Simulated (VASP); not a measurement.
# La4Mg7Au4 (a cell with a defect) in VASP: further runs, part 2 of 2

VASP 6.6.1. Earlier steps stand in the parts before.

## (4) Single point, PBE

Contents of INCAR:

```
SYSTEM = La4Mg7Au4
PREC = Accurate
ENCUT = 520
EDIFF = 1E-6
ISMEAR = 1
SIGMA = 0.15
LREAL = Auto
LASPH = .TRUE.
NELM = 100
ALGO = Fast
ISIF = 2
LWAVE = .FALSE.
LCHARG = .FALSE.
GGA = PE
NBANDS = 64
```

Contents of KPOINTS:

```
regular mesh
0
G
  2 3 2
  0 0 0
```

Contents of POSCAR:

```
La4Mg7Au4
1.0
    9.0220180000     -0.0000004300      0.0000000000
    2.2555042500     -5.2977201100      0.0000000000
    0.0000000000      0.0000000000     -8.0809540000
Au La Mg
4 4 7
Direct
    0.3940207391      0.4431868392      0.7702107944
    0.1046822087      0.5667966394      0.2298270724
    0.8791697803      0.4654752555      0.7444920488
    0.6142687503      0.5376368847      0.2613695116
    0.0324416777      0.8803617196      0.7589520990
    0.4655960191      0.1053043174      0.2328837660
    0.5185318724      0.8760396323      0.7277425413
    0.9835985043      0.1414271727      0.2751376880
    0.1707905810      0.2968410739      0.9320327773
    0.3268924007      0.7028866724      0.0622947489
    0.3105496670      0.6183603132      0.4581254886
    0.6836579876      0.2941091023      0.9523068687
    0.8298071345      0.7183870730      0.4422173422
    0.8160672278      0.7125877870      0.0520627886
    0.6761664756      0.2852887049      0.5600628342
```

Potentials or basis: VASP PAW PBE potentials, release 64 (Au, La, Mg).

Run with:

```bash
> cat potpaw_PBE.64/Au/POTCAR potpaw_PBE.64/La/POTCAR potpaw_PBE.64/Mg/POTCAR > POTCAR
> mpirun -np 1 vasp_std > vasp.out
```

OUTCAR:

```text
SYSTEM = La4Mg7Au4
   PREC = Accurate
   ENCUT = 520
   EDIFF = 1E-6
   ISMEAR = 1
   LREAL = Auto
   LASPH = .TRUE.
   NELM = 100
   ISIF = 2
   GGA = PE

 ion  position               nearest neighbor table
   1  0.394  0.443  0.770-  11 2.71  10 2.73   9 2.79  12 2.82  15 2.89   7 3.03   7 3.13   5 3.25

   2  0.105  0.567  0.230-  11 2.72  10 2.77  14 2.80   9 2.80  13 2.86   8 3.07   8 3.07   6 3.30

   3  0.879  0.465  0.744-  13 2.79  14 2.81  15 2.85   9 2.86  12 2.88   5 3.10   7 3.19   5 3.20

   4  0.614  0.538  0.261-  15 2.76  12 2.81  10 2.88  13 2.93  14 2.94   6 3.02  11 3.04   8 3.22
                             6 3.27
   5  0.032  0.880  0.759-   3 3.10   3 3.20   1 3.25  11 3.39   9 3.39   9 3.41  14 3.44  10 3.46
                            13 3.48  12 3.49  15 3.53
   6  0.466  0.105  0.233-   4 3.02   4 3.27  11 3.28   2 3.30  10 3.33  14 3.41  12 3.45   9 3.45
                            10 3.45  13 3.59  15 3.64
   7  0.519  0.876  0.728-   1 3.03   1 3.13   3 3.19  15 3.41  15 3.47  13 3.47   9 3.53  10 3.56
                            11 3.56  12 3.58  14 3.60
   8  0.984  0.141  0.275-   2 3.07   2 3.07   4 3.22  13 3.34  15 3.45  13 3.51  14 3.53   9 3.54
                            10 3.58  11 3.61  12 3.61
   9  0.171  0.297  0.932-   1 2.79   2 2.80   3 2.86  14 3.30  10 3.32  10 3.34   5 3.39   5 3.41
                             6 3.45   7 3.53   8 3.54
  10  0.327  0.703  0.062-   1 2.73   2 2.77   4 2.88  11 3.25  12 3.28   9 3.32   6 3.33   9 3.34
                             6 3.45   5 3.46   7 3.56   8 3.58
  11  0.311  0.618  0.458-   1 2.71   2 2.72   4 3.04  15 3.21  10 3.25   6 3.28   5 3.39   7 3.56
                             8 3.61
  12  0.684  0.294  0.952-   4 2.81   1 2.82   3 2.88  15 3.17  14 3.18  14 3.19  10 3.28   6 3.45
                             5 3.49   7 3.58   8 3.61
  13  0.830  0.718  0.442-   3 2.79   2 2.86   4 2.93  15 3.15  14 3.16   8 3.34  15 3.43   7 3.47
                             5 3.48   8 3.51   6 3.59
  14  0.816  0.713  0.052-   2 2.80   3 2.81   4 2.94  13 3.16  12 3.18  12 3.19   9 3.30   6 3.41
                             5 3.44   8 3.53   7 3.60
  15  0.676  0.285  0.560-   4 2.76   3 2.85   1 2.89  13 3.15  12 3.17  11 3.21   7 3.41  13 3.43
                             8 3.45   7 3.47   5 3.53   6 3.64
[... 193 lines left out ...]
  ext. energy  EPLUGINS =         0.00000000
  ---------------------------------------------------
  free energy    TOTEN  =       -50.10188556 eV

  energy without entropy =      -50.10556602  energy(sigma->0) =      -50.10311238

 E-fermi :   5.7753     XC(G=0):  -9.5161

 val. band max:        5.7427477033   @ k =   0.0000   0.0000   0.5000
 cond. band min:       5.7827180076   @ k =   0.5000   0.3333   0.0000
 fundamental gap:      0.0399703043
 Fermi energy:         5.7753117872

 k-point     1 :       0.0000    0.0000    0.0000
  band No.  band energies     occupation
      1     -27.3609      2.00000
      2     -27.3508      2.00000
      3     -27.3339      2.00000
      4     -27.3025      2.00000
      5     -11.2322      2.00000
      6     -11.1923      2.00000
[... 517 lines left out ...]
     62       7.3529     -0.00000
     63       7.3762     -0.00000
 [bands above 63 left out]

------------------------ aborting loop because EDIFF is reached ----------------------------------------

  FORCE on cell =-STRESS in cart. coord.  units (eV):
  Direction    XX          YY          ZZ          XY          YZ          ZX
  --------------------------------------------------------------------------------------
  -------------------------------------------------------------------------------------
  Total        0.5688357      2.9155356      1.2099087      0.6535010      0.6327929      0.3739962
  in kB        2.3596204     12.0941015      5.0188923      2.7108251      2.6249247      1.5513951
  external PRESSURE =       6.4908714 kB  Pullay stress =       0.0000000 kB

 VOLUME and BASIS-vectors are now :
 -----------------------------------------------------------------------------
  energy-cutoff  :      520.00
  volume of cell :      386.24
      direct lattice vectors                 reciprocal lattice vectors
     9.022018000 -0.000000430  0.000000000     0.110839950  0.047190107  0.000000000
     2.255504250 -5.297720110  0.000000000    -0.000000009 -0.188760448  0.000000000
     0.000000000  0.000000000 -8.080954000     0.000000000  0.000000000 -0.123747765

 POSITION                                       TOTAL-FORCE (eV/Angst)
 -----------------------------------------------------------------------------------
      4.55447     -2.34788     -6.22404        -0.013017     -0.016058      0.064047
      2.22286     -3.00273     -1.85722        -0.007199      0.021174     -0.071324
      8.98177     -2.46596     -6.01621        -0.011872      0.012397     -0.019694
      6.75459     -2.84825     -2.11212        -0.017949      0.009426      0.010255
      2.27835     -4.66391     -6.13306        -0.005682      0.047132      0.042881
      4.43813     -0.55787     -1.88192        -0.036046      0.030730     -0.051819
      6.65412     -4.64101     -5.88085         0.021687     -0.003541     -0.076909
      9.19303     -0.74924     -2.22338        -0.035553     -0.002705      0.040169
      2.21040     -1.57258     -7.53171        -0.002799     -0.013901     -0.013411
      4.53459     -3.72370     -0.50340        -0.040613      0.039427      0.031285
      4.19650     -3.27590     -3.70209         0.206629     -0.167001      0.087374
      6.83134     -1.55811     -7.69555        -0.040172      0.001995      0.002206
      9.10686     -3.80581     -3.57354        -0.030888      0.017376     -0.003752
      8.96982     -3.77509     -0.42072         0.009246      0.019434     -0.019810
      6.74386     -1.51138     -4.52584         0.004229      0.004116     -0.021498
 -----------------------------------------------------------------------------------
    total drift:                                0.003841      0.000539      0.000269

  FREE ENERGIE OF THE ION-ELECTRON SYSTEM (eV)
  ---------------------------------------------------
  free  energy   TOTEN  =       -50.1018855557 eV

  energy  without entropy=      -50.1055660182  energy(sigma->0) =      -50.10311238
```

stdout:

```text
POSCAR found type information on POSCAR AuLaMg
 POSCAR found :  3 types and      15 ions
 scaLAPACK will be used
 LDA part: xc-table for (Slater+PW92), standard interpolation
 POSCAR, INCAR and KPOINTS ok, starting setup
 FFT: planning ... GRIDC
 FFT: planning ... GRID_SOFT
 FFT: planning ... GRID
 WAVECAR not read
 entering main loop
WARNING in EDDRMM: call to ZHEGV failed, returncode =   8  4     20
WARNING in EDDRMM: call to ZHEGV failed, returncode =   6  3     17
WARNING in EDDRMM: call to ZHEGV failed, returncode =   8  4     16
WARNING in EDDRMM: call to ZHEGV failed, returncode =   6  3     49
WARNING in EDDRMM: call to ZHEGV failed, returncode =   6  3     37
WARNING in EDDRMM: call to ZHEGV failed, returncode =   6  3     46
WARNING in EDDRMM: call to ZHEGV failed, returncode =   6  3     24
WARNING in EDDRMM: call to ZHEGV failed, returncode =   8  4      4
WARNING in EDDRMM: call to ZHEGV failed, returncode =   8  4      1
WARNING in EDDRMM: call to ZHEGV failed, returncode =   8  4      1
WARNING in EDDRMM: call to ZHEGV failed, returncode =   8  4      1
WARNING in EDDRMM: call to ZHEGV failed, returncode =   8  4     26
WARNING in EDDRMM: call to ZHEGV failed, returncode =   8  4     28
```

Run time: 15 min. Hardware: 1 thread of AMD EPYC 9R45 (Zen 5), shared host; peak memory 0.51 GiB.

Results:

```
Free energy            : -50.1019 eV
Pressure               : 0.6 GPa
Largest force          : 0.280 eV/Å
Band gap on the k mesh : none (metal or under the smearing width)
```

Forces on the atoms (eV/Å):
```
Au  -0.013 -0.016  0.064
Au  -0.007  0.021 -0.071
Au  -0.012  0.012 -0.020
Au  -0.018  0.009  0.010
La  -0.006  0.047  0.043
La  -0.036  0.031 -0.052
La   0.022 -0.004 -0.077
La  -0.036 -0.003  0.040
Mg  -0.003 -0.014 -0.013
Mg  -0.041  0.039  0.031
Mg   0.207 -0.167  0.087
Mg  -0.040  0.002  0.002
Mg  -0.031  0.017 -0.004
Mg   0.009  0.019 -0.020
Mg   0.004  0.004 -0.021
```

Caveat: the k mesh is coarse (spacing up to 0.40 Å⁻¹), so the values aren't converged. The run has no spin-orbit coupling, so splittings on Au, La are missing.
